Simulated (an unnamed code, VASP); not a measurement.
## Cross-check of TaN between VASP and the unnamed code

One calculation is typed for both programs; each brings its own data sets. How far apart do they land? The cell is taken from a series of runs on this material, whose earlier steps may have relaxed, scaled, displaced or heated it; both programs get it as it stands.

Calculated with the unnamed code; plane waves, with VASP 6.6.1 beside it; PBEsol.

### 1. Starting point

The structure is orthorhombic, space group Ibam (No. 72). Conventional cell: a = 4.375 Å, b = 8.750 Å, c = 4.375 Å, α = 90.00°, β = 90.00°, γ = 90.00°. Nearest to Ta lie 6 N at 2.05 to 2.33 Å. Nearest to N lie 6 Ta at 2.05 to 2.33 Å. Farther neighbours and most contacts between anions are not listed.

Coordinates:

```cif
data_structure
_symmetry_space_group_name_H-M 'P 1'
_symmetry_Int_Tables_number 1
_cell_length_a 4.3748
_cell_length_b 4.3748
_cell_length_c 5.3580
_cell_angle_alpha 65.905
_cell_angle_beta 65.905
_cell_angle_gamma 90.000
_cell_volume 83.73
loop_
_atom_site_label
_atom_site_type_symbol
_atom_site_fract_x
_atom_site_fract_y
_atom_site_fract_z
_atom_site_occupancy
Ta1 Ta 0.45843 0.00000 0.00000 1
Ta2 Ta 0.04157 0.50000 0.00000 1
Ta3 Ta 0.20843 0.25000 0.50000 1
Ta4 Ta 0.79157 0.75000 0.50000 1
N5 N 0.67685 0.25000 0.50000 1
N6 N 0.32315 0.75000 0.50000 1
N7 N 0.57315 0.50000 0.00000 1
N8 N 0.92685 0.00000 0.00000 1
```

### 2. The unnamed code: single point, PBEsol, pair 1

The unnamed code runs on its PAW soft_1 files.

A single point takes one fixed geometry, so differences don't come from the geometry; what else differs is listed under the comparison.

The input, input.yaml:

```yaml
crystal:
  lattice:
    - [0.0, 0.0, -4.3747874036]
    - [4.3747874036, 0.0, 0.0]
    - [2.1873937018, -4.3747874036, -2.1873937018]
  atoms:
    - { symbol: Ta, position: [0.4584306656, 0.0, 0.0] }
    - { symbol: Ta, position: [0.0415693344, 0.5, 0.0] }
    - { symbol: Ta, position: [0.2084306656, 0.25, 0.5] }
    - { symbol: Ta, position: [0.7915693344, 0.75, 0.5] }
    - { symbol: "N", position: [0.6768535884, 0.25, 0.5] }
    - { symbol: "N", position: [0.3231464116, 0.75, 0.5] }
    - { symbol: "N", position: [0.5731464116, 0.5, 0.0] }
    - { symbol: "N", position: [-0.0731464116, 0.0, 0.0] }
kpoints:
  mp_grid: { grid: [10, 10, 10] }
hamiltonian:
  xc: pbesol
  pseudopotentials: { kind: paw, paw: { folder: soft_1 }, xc_functional: pbe }
scf:
  occupations: { method: methfessel_paxton, width: 0.2 }
output:
  forces: true
  stress: true
  eigenvalues: true
```

Command:

```console
dft run input.yaml --threads 4 --pin off --max-ram 10240MiB --backend cpu --events-out ev --progress --plain --runs-dir out
```

Numbers of over 12 decimals in the logs are rounded to 6 here.

What it wrote:

```text
Engine: dft, aarch64-unknown-linux-gnu
Pseudopotentials: kind: paw
Pseudopotential: Ta, paw, valence charge 13, recommended cutoff 420 eV (normal), soft_1/Ta.paw
Pseudopotential: N, paw, valence charge 5, recommended cutoff 420 eV (normal), soft_1/N.paw
Functional definition: PBEsol
  exchange = pbesol_x
  correlation = pbesol_c
Crystal: 8 atoms, lattice volume = 83.728 Å³
Basis set: ecut = 420 eV, 1647 PW (Γ), exchange–correlation on 60×60×72 points (8 copies of the dense FFT grid, shifted against one another)
Bands: 44, of which v1, the nominal top of the filled ones, is band 36 counted from 1 (35 counted from 0)
Symmetry: 8 space group operations
Space group: Ibam (ITA 72), of the structure as read, at distance tolerance 4.4e-5 Å
k-points: 171 of 1000
Non-local potential: Ta, projectors of the file, l = 0: 3, l = 1: 2, l = 2: 2, l = 3: 1
Non-local potential: N, projectors of the file, l = 0: 2, l = 1: 2, l = 2: 1
PAW form: soft (Blöchl's): semilocal exchange-correlation on the pseudo side does not see the compensation charge
PAW frozen core: Ta, regenerated for the run's functional, and the local potential with it (the file was generated under x = pbe(κ = 0.804, μ = 0.219515), c = pbe(β = 0.066725))
PAW frozen core: N, regenerated for the run's functional, and the local potential with it (the file was generated under x = pbe(κ = 0.804, μ = 0.219515), c = pbe(β = 0.066725))
PAW one-centre angular grid: Ta, 590 points (default); XC on 64 Gauss nodes
PAW one-centre angular grid: N, 110 points (default); XC on 64 Gauss nodes
Initial density: superposition of atomic densities (chi_scale 0.1, normalization cell, long waves kept (reshape's long-wave potential 0.00 eV rms))
Initial wavefunctions: pseudopotential atomic-orbital guess
Functional: x = pbesol(κ = 0.804, μ = 0.123457), c = pbesol(β = 0.046)
SCF iter   1: F=—  HF=-40751.921005 eV  |F-HF|=—  |Δ(HF+E_count)|=         —  Δρ=5.25e-2  dr2=2.23e0  ethr=3.10e-3  ⟨swp⟩=4.4  Hψ=28115  notcnv=0
preconditioner: auto → Kerker (q_TF=auto, 2.661 Å⁻¹)  [metal: Δε(μ)=0.004 eV  Ē_g=9.646 eV  σ=0.200 eV  W_gap=0.02  n_scr=30 (ndim 8)  ℏωp=25.7 eV  f_vac=0.000  D(μ)=2.49/eV (n_scr^D=14)]
SCF iter   2: F=—  HF=-40751.578016 eV  |F-HF|=—  |Δ(HF+E_count)|=   3.43e-1  S|Δr|=    0.00e0  Δρ=3.09e-2  dr2=7.66e-1  ethr=3.10e-3  ⟨swp⟩=2.0  Hψ=10494  notcnv=0  defer=168
SCF iter   3: F=—  HF=-40751.414342 eV  |F-HF|=—  |Δ(HF+E_count)|=   1.64e-1  S|Δr|=    0.00e0  Δρ=1.02e-2  dr2=1.26e-1  ethr=1.06e-3  ⟨swp⟩=2.3  Hψ=9456  notcnv=0  defer=168
SCF iter   4: F=—  HF=-40751.377690 eV  |F-HF|=—  |Δ(HF+E_count)|=   3.67e-2  S|Δr|=    0.00e0  Δρ=2.28e-3  dr2=6.20e-3  ethr=1.75e-4  ⟨swp⟩=2.0  Hψ=10695  notcnv=0  defer=169
SCF iter   5: F=—  HF=-40751.376215 eV  |F-HF|=—  |Δ(HF+E_count)|=   1.48e-3  S|Δr|=    0.00e0  Δρ=3.71e-4  dr2=1.41e-4  ethr=8.62e-6  ⟨swp⟩=2.1  Hψ=10420  notcnv=0  defer=176
SCF iter   6: F=—  HF=-40751.376196 eV  |F-HF|=—  |Δ(HF+E_count)|=   1.92e-5  S|Δr|=    0.00e0  Δρ=7.64e-5  dr2=9.13e-6  ethr=1.96e-7  ⟨swp⟩=2.0  Hψ=10231  notcnv=0  defer=177
SCF iter   7: F=—  HF=-40751.376165 eV  |F-HF|=—  |Δ(HF+E_count)|=   3.05e-5  S|Δr|=    0.00e0  Δρ=1.62e-5  dr2=4.23e-7  ethr=1.27e-8  ⟨swp⟩=2.0  Hψ=10985  notcnv=0  defer=294
SCF iter   8: F=-40751.376165 eV  HF=-40751.376165 eV  |F-HF|=2.59e-9  |Δ(HF+E_count)|=   7.78e-8  S|Δr|=    0.00e0  Δρ=2.80e-6  dr2=5.67e-9  ethr=1.39e-10  ⟨swp⟩=10.3  Hψ=32503  notcnv=0
SCF 1 converged in 8 iterations: F = -40751.376165 eV  dr2 = 5.67e-9
  greatest PAW one-centre occupation: 0.999 electrons in one spin orbital (limit 2), on the Ta atom at site 3 (counted from 0), in its partial waves of l = 0
SCF converged after 8 iterations
Stability not checked: this state was not tested for a lower state beside it, because cold or Methfessel-Paxton smearing, or corrected tetrahedra, fill the levels in a way that the test cannot read (fill_not_monotonic; see scf.lower_state_search)
Free energy (F): -40751.376165 eV
Harris-Foulkes:  -40751.376165 eV  (|F-HF|=2.59e-9)
Internal energy: -40751.377225 eV  (E = F + TS)
E sigma→0 (E₀):  -40751.376430 eV
Entropy (-TS):   0.001060 eV (0.132 meV/atom)
Fermi energy:    21.070285 eV
--- Per-component energies (eV) ---
  E_band       = -170.132560
  E_kinetic    = 2102.015598
  E_local      = -2230.347474  (includes V_loc(G=0)·N_el)
  E_nonlocal   = 106.792913
  E_hartree    = 797.790004
  E_xc         = -1517.638115
  E_vxc        = -1242.921133  (∫ρ·V_xc dr)
  E_paw        = -33218.816399  (= ΣΔE_a)
  E_vpaw       = -501.257042  (= ΣTr[D̂ρ^β])
  E_aug_tail   = 0.003931  (compensation charges beyond the density's cutoff)
  E_ewald      = -6792.144930
  E_core_change = 0.967246  (= ΣΔE_core)
  E_smearing   = 0.001060  (= −TS)
  E_closure    = 0.000000  (closes the sum)
  Σ components = -40751.376165   (vs F -40751.376165, Δ=0.00e0)
--- Forces (eV/Å), atoms counted from 1 ---
  atom   1  Ta     0.00000000    -0.36135831    -0.17198393
  atom   2  Ta     0.00000000    -0.36135831     0.17198393
  atom   3  Ta     0.00000000     0.36135831    -0.17198393
  atom   4  Ta     0.00000000     0.36135831     0.17198393
  atom   5  N      0.00000000    -0.26893684    -2.30322260
  atom   6  N      0.00000000    -0.26893684     2.30322260
  atom   7  N      0.00000000     0.26893684     2.30322260
  atom   8  N      0.00000000     0.26893684    -2.30322260
  max |Σ_I F_I| component: 4.44e-16 eV/Å
--- Stress (GPa, compression-positive) ---
      -10.923380       0.000000       0.000000
        0.000000      -7.561184       0.000000
        0.000000       0.000000      29.350963
  P = ⅓ Tr σ = 3.6221 GPa (36.221 kbar)
--- Band table (eV; the first three rows and the last of 171) ---
  k-point 0: bands = [... 32 lower, 18.3125, 19.2125, 19.3168, 19.9196, 20.2522, 20.7136, 21.6391, 21.8244, ... 4 higher]
  k-point 1: bands = [... 32 lower, 18.1166, 19.1996, 19.5868, 19.6384, 20.2371, 21.2107, 21.3293, 21.9445, ... 4 higher]
  k-point 2: bands = [... 32 lower, 17.7684, 18.8423, 18.9230, 20.3224, 20.5552, 20.9401, 22.1033, 22.3381, ... 4 higher]
  k-point 170: bands = [... 32 lower, 20.8293, 20.8293, 22.1751, 22.1751, 22.6153, 22.6153, 22.9941, 22.9941, ... 4 higher]
```

Run time: 9.9 s. Hardware: 4 threads of Arm Neoverse V1, shared host; peak memory 0.7 GiB.

In the SCF lines HF is the Harris–Foulkes energy and dr2 the Hartree energy of the density residual, in eV; the loop may stop once dr2 is under the threshold and the program's other checks hold. Hψ counts applications of the Hamiltonian.

The run ends at a pressure of 3.62 GPa, with forces up to 2.3 eV/Å.

### 3. VASP: single point, PBEsol, pair 1

The same cell, functional, mesh and smearing now go to VASP, with its own data sets.

Lines of VASP's logs that name or quote its potential files are left out.

The input, INCAR:

```
SYSTEM = TaN
PREC = Accurate
ENCUT = 600
EDIFF = 1E-06
NELM = 120
ISMEAR = 1
SIGMA = 0.2
LREAL = .FALSE.
ALGO = Normal
GGA = PS
NBANDS = 44
LASPH = .TRUE.
LORBIT = 11
LWAVE = .FALSE.
LCHARG = .FALSE.
ISIF = 2
GGA_COMPAT = .FALSE.
KPAR = 2
```

The input, POSCAR:

```
TaN
1.0
    0.0000000000      0.0000000000     -4.3747874036
    4.3747874036      0.0000000000      0.0000000000
    2.1873937018     -4.3747874036     -2.1873937018
Ta N
4 4
Direct
    0.4584306656      0.0000000000      0.0000000000
    0.0415693344      0.5000000000      0.0000000000
    0.2084306656      0.2500000000      0.5000000000
    0.7915693344      0.7500000000      0.5000000000
    0.6768535884      0.2500000000      0.5000000000
    0.3231464116      0.7500000000      0.5000000000
    0.5731464116      0.5000000000      0.0000000000
    0.9268535884      0.0000000000      0.0000000000
```

The input, KPOINTS:

```
Automatic mesh
0
Gamma
10 10 10
0 0 0
```

Potentials, in the order of the species: Ta_sv_GW and N (PBE family, release 64).

Command:

```console
mpirun -np 2 vasp_std
```

What it wrote:

```text
[banner, memory and clock lines left out]
running    2 mpi-ranks, on    1 nodes
 distrk:  each k-point on    1 cores,    2 groups
 distr:  one band on    1 cores,    1 groups

 POSCAR found type information on POSCAR TaN
 POSCAR found :  2 types and       8 ions
|                                                                             |
|               ----> ADVICE to this user running VASP <----                  |
|                                                                             |
|     You enforced a specific xc type in the INCAR file but a different       |
|     [... a line on the potential file left out ...]
|     I HOPE YOU KNOW WHAT YOU ARE DOING!                                     |
|                                                                             |

 LDA part: xc-table for (Slater+PW92), standard interpolation
 POSCAR, INCAR and KPOINTS ok, starting setup
 FFT: planning ... GRIDC
 FFT: planning ... GRID_SOFT
 FFT: planning ... GRID
 WAVECAR not read
 entering main loop
       N       E                     dE             d eps       ncg     rms          rms(c)
DAV:   1     0.692763602192E+03    0.69276E+03   -0.48893E+04 15048   0.187E+03
DAV:   2    -0.593032539700E+02   -0.75207E+03   -0.73852E+03 19052   0.480E+02
DAV:   3    -0.116244463870E+03   -0.56941E+02   -0.56435E+02 20108   0.133E+02
DAV:   4    -0.117901956608E+03   -0.16575E+01   -0.16526E+01 19560   0.213E+01
DAV:   5    -0.117922827342E+03   -0.20871E-01   -0.20821E-01 19352   0.273E+00    0.116E+02
DAV:   6    -0.102970923184E+03    0.14952E+02   -0.82594E+01 18104   0.367E+01    0.147E+02
DAV:   7    -0.103678218438E+03   -0.70730E+00   -0.51664E+00 19744   0.104E+01    0.119E+02
DAV:   8    -0.103783708007E+03   -0.10549E+00   -0.11211E+01 17976   0.127E+01    0.133E+02
DAV:   9    -0.103846008086E+03   -0.62300E-01   -0.13770E+00 18060   0.753E+00    0.346E+02
DAV:  10    -0.111159197378E+03   -0.73132E+01   -0.16275E+01 18140   0.177E+01    0.696E+02
DAV:  11    -0.105288975602E+03    0.58702E+01   -0.73132E+00 17304   0.126E+01    0.418E+02
DAV:  12    -0.102716557920E+03    0.25724E+01   -0.81048E+00 19224   0.126E+01    0.161E+02
DAV:  13    -0.102570702648E+03    0.14586E+00   -0.44510E-01 21520   0.320E+00    0.557E+01
DAV:  14    -0.102483909663E+03    0.86793E-01   -0.52608E-01 18408   0.291E+00    0.326E+00
DAV:  15    -0.102484366069E+03   -0.45641E-03   -0.19388E-02 18880   0.762E-01    0.625E+00
DAV:  16    -0.102484430162E+03   -0.64092E-04   -0.15158E-03 19080   0.255E-01    0.386E+00
DAV:  17    -0.102484173547E+03    0.25662E-03   -0.15400E-03 18132   0.163E-01    0.949E-01
DAV:  18    -0.102484171810E+03    0.17361E-05   -0.64033E-05 18408   0.462E-02    0.506E-01
DAV:  19    -0.102484171188E+03    0.62205E-06   -0.40543E-06 15736   0.113E-02
   1 F= -.10248417E+03 E0= -.10248453E+03  d E =0.108704E-02
```

Parts of OUTCAR (step 3):

```text
ion  position               nearest neighbor table
   1  0.458  0.000  0.000-   8 2.05   5 2.19   6 2.24   7 2.24   7 2.24   8 2.33   2 2.85   4 2.85
                             2 2.85   3 3.09   3 3.09   3 3.09   3 3.09   4 3.11   4 3.11
   2  0.042  0.500  0.000-   7 2.05   6 2.19   8 2.24   5 2.24   8 2.24   7 2.33   3 2.85   1 2.85
                             1 2.85   4 3.09   4 3.09   4 3.09   4 3.09   3 3.11   3 3.11
   3  0.208  0.250  0.500-   5 2.05   8 2.19   6 2.24   7 2.24   6 2.24   5 2.33   4 2.85   2 2.85
                             4 2.85   1 3.09   1 3.09   1 3.09   1 3.09   2 3.11   2 3.11
   4  0.792  0.750  0.500-   6 2.05   7 2.19   5 2.24   8 2.24   5 2.24   6 2.33   3 2.85   3 2.85
                             1 2.85   2 3.09   2 3.09   2 3.09   2 3.09   1 3.11   1 3.11
   5  0.677  0.250  0.500-   3 2.05   1 2.19   4 2.24   2 2.24   4 2.24   3 2.33
   6  0.323  0.750  0.500-   4 2.05   2 2.19   3 2.24   1 2.24   3 2.24   4 2.33
   7  0.573  0.500  0.000-   2 2.05   4 2.19   3 2.24   1 2.24   1 2.24   2 2.33
   8  0.927  0.000  0.000-   1 2.05   3 2.19   4 2.24   2 2.24   2 2.24   1 2.33

  LATTYP: Found a body centered tetragonal cell.
 ALAT       =     4.3747874036
 C/A-ratio  =     2.0000000000

 Subroutine GETGRP returns: Found  8 space group operations
 (whereof  2 operations were pure point group operations)

The static configuration has the point symmetry C_1h.
 The point group associated with its full space group is D_2h.

 Found    171 irreducible k-points:

   k-points           NKPTS =    171   k-points in BZ     NKDIM =    171   number of bands    NBANDS=     44

   dimension x,y,z NGX =    36 NGY =   36 NGZ =   48
   dimension x,y,z NGXF=    72 NGYF=   72 NGZF=   96

   ENCUT  =  600.0 eV  44.10 Ry    6.64 a.u.   8.74  8.74 10.70*2*pi/ulx,y,z

   NELECT =      72.0000    total number of electrons

 k-points in reciprocal lattice and weights: Automatic mesh
   0.00000000  0.00000000  0.00000000       0.001
   0.10000000  0.00000000  0.00000000       0.004
   0.00000000 -0.10000000 -0.10000000       0.004
   0.20000000  0.00000000  0.00000000       0.004
   0.00000000 -0.20000000 -0.20000000       0.004
   0.30000000  0.00000000  0.00000000       0.004
   0.00000000 -0.30000000 -0.30000000       0.004
   0.40000000  0.00000000  0.00000000       0.004
   0.00000000 -0.40000000 -0.40000000       0.004
[...]
-0.10000000 -0.10000000  0.40000000       0.004
   0.00000000  0.00000000  0.50000000       0.001

 average (electrostatic) potential at core
       1 -80.8641       2 -80.8641       3 -80.8641       4 -80.8641       5 -56.7486
       6 -56.7486       7 -56.7486       8 -56.7486

 E-fermi :  13.1709

 k-point     1 :       0.0000    0.0000    0.0000
  band No.  band energies     occupation
    ...
     34      11.3086      2.00000
     35      11.4144      2.00000
     36      12.0156      2.00000
     37      12.3543      2.00000
     38      12.8143      2.03018
     39      13.7315     -0.00054
     40      13.9278     -0.00000
     41      14.4040     -0.00000
     42      15.0555     -0.00000
     43      16.4478     -0.00000
    ...

 k-point     2 :       0.1000    0.0000    0.0000
  band No.  band energies     occupation
    ...
     34      11.5806      2.00000
     35      11.7346      2.00000
     36      11.9537      2.00000
     37      12.2551      2.00000
     38      13.2262      0.55082
     39      13.6914     -0.00145
     40      13.9414     -0.00000
     41      14.6507     -0.00000
     42      15.1627     -0.00000
     43      16.5664     -0.00000
    ...

 k-point     3 :       0.0000   -0.1000   -0.1000
  band No.  band energies     occupation
    ...
     34      11.3039      2.00000
     35      11.5496      2.00000
     36      12.0479      2.00000
     37      12.3609      2.00000
     38      13.1575      1.11294
     39      13.6200     -0.00669
     40      14.2232     -0.00000
     41      14.6158     -0.00000
     42      15.4376     -0.00000
     43      16.2780     -0.00000
    ...

  Total       -5.6418503     -3.8468499     15.5454818      0.0000000      0.0000000      0.0000000
  in kB     -107.9596030    -73.6113805    297.4705039      0.0000000      0.0000000      0.0000000
  external PRESSURE =      38.6331735 kB  Pullay stress =       0.0000000 kB

  energy-cutoff  :      600.00
  volume of cell :       83.73
      direct lattice vectors                 reciprocal lattice vectors
     0.000000000  0.000000000 -4.374787404     0.000000000  0.114291268 -0.228582536
     4.374787404  0.000000000  0.000000000     0.228582536  0.114291268  0.000000000
     2.187393702 -4.374787404 -2.187393702     0.000000000 -0.228582536  0.000000000

 POSITION                                       TOTAL-FORCE (eV/Angst)
 -----------------------------------------------------------------------------------
      0.00000      0.00000     -2.00554        -0.000000     -0.363671     -0.142579
      2.18739      0.00000     -0.18186        -0.000000     -0.363671      0.142579
      2.18739     -2.18739     -2.00554         0.000000      0.363671     -0.142579
      4.37479     -2.18739     -4.55664         0.000000      0.363671      0.142579
      2.18739     -2.18739     -4.05479         0.000000     -0.265265     -2.307489
      4.37479     -2.18739     -2.50739         0.000000     -0.265265      2.307489
      2.18739      0.00000     -2.50739        -0.000000      0.265265      2.307489
      0.00000      0.00000     -4.05479        -0.000000      0.265265     -2.307489
 -----------------------------------------------------------------------------------
    total drift:                                0.000000     -0.000000     -0.000000

  FREE ENERGIE OF THE ION-ELECTRON SYSTEM (eV)
  ---------------------------------------------------
  free  energy   TOTEN  =      -102.4841711884 eV

  energy  without entropy=     -102.4852582240  energy(sigma->0) =     -102.48453353

 total charge
# of ion       s       p       d       f       tot
--------------------------------------------------
    1        3.236   6.050   2.440   0.129  11.855
    2        3.236   6.050   2.440   0.129  11.855
    3        3.236   6.050   2.440   0.129  11.855
    4        3.236   6.050   2.440   0.129  11.855
    5        1.227   2.515   0.000   0.000   3.742
    6        1.227   2.515   0.000   0.000   3.742
    7        1.227   2.515   0.000   0.000   3.742
    8        1.227   2.515   0.000   0.000   3.742
--------------------------------------------------
tot         17.851  34.260   9.760   0.516  62.388

[... 3 further parts left out ...]
```

The run ends at a pressure of 3.86 GPa, with forces up to 2.3 eV/Å.

### 4. Side by side

Known differences besides the potentials themselves: VASP's data sets are picked here by the valence electrons of the unnamed code's; the cutoff is 420 eV in the unnamed code and 600 eV in VASP; the unnamed code makes its cores anew for this functional, VASP keeps those of its PBE data sets. Total energies have different zeros and are not compared.

Compared:

| quantity | unnamed code | VASP | difference |
| --- | --- | --- | --- |
| pressure (GPa) | 3.62 | 3.86 | -0.24 |

Forces (eV/Å; atoms numbered as in POSCAR):

| atom | unnamed code x, y, z | VASP x, y, z |
| --- | --- | --- |
| Ta1 | 0.000, -0.361, -0.172 | 0.000, -0.364, -0.143 |
| Ta2 | 0.000, -0.361, 0.172 | 0.000, -0.364, 0.143 |
| Ta3 | 0.000, 0.361, -0.172 | 0.000, 0.364, -0.143 |
| Ta4 | 0.000, 0.361, 0.172 | 0.000, 0.364, 0.143 |
| N5 | 0.000, -0.269, -2.303 | 0.000, -0.265, -2.307 |
| N6 | 0.000, -0.269, 2.303 | 0.000, -0.265, 2.307 |
| N7 | 0.000, 0.269, 2.303 | 0.000, 0.265, 2.307 |
| N8 | 0.000, 0.269, -2.303 | 0.000, 0.265, -2.307 |

The forces differ by 12 meV/Å r.m.s., which is 1.3 % of the r.m.s. force of 0.962 eV/Å (both taken over all components). VASP's last cycles still show a density residual of 5e-02, so its state may not be settled.

(Part 1 of 2 ends here.)

[Lines on the potential files, build, host, timing and source positions are cut from VASP's logs without a mark.]

[Logs are printed without paths, hosts, clocks, repeated set-up lines and the standing remarks that a program may print on its own settings, such as how far it seeks lower states.]

[Hosts, paths, dates, database ids (printed as entryN), source tags and the programs' standing remarks are cut or masked in the printed files.]

[VASP runs that did not converge can be left out without a line of their own.]
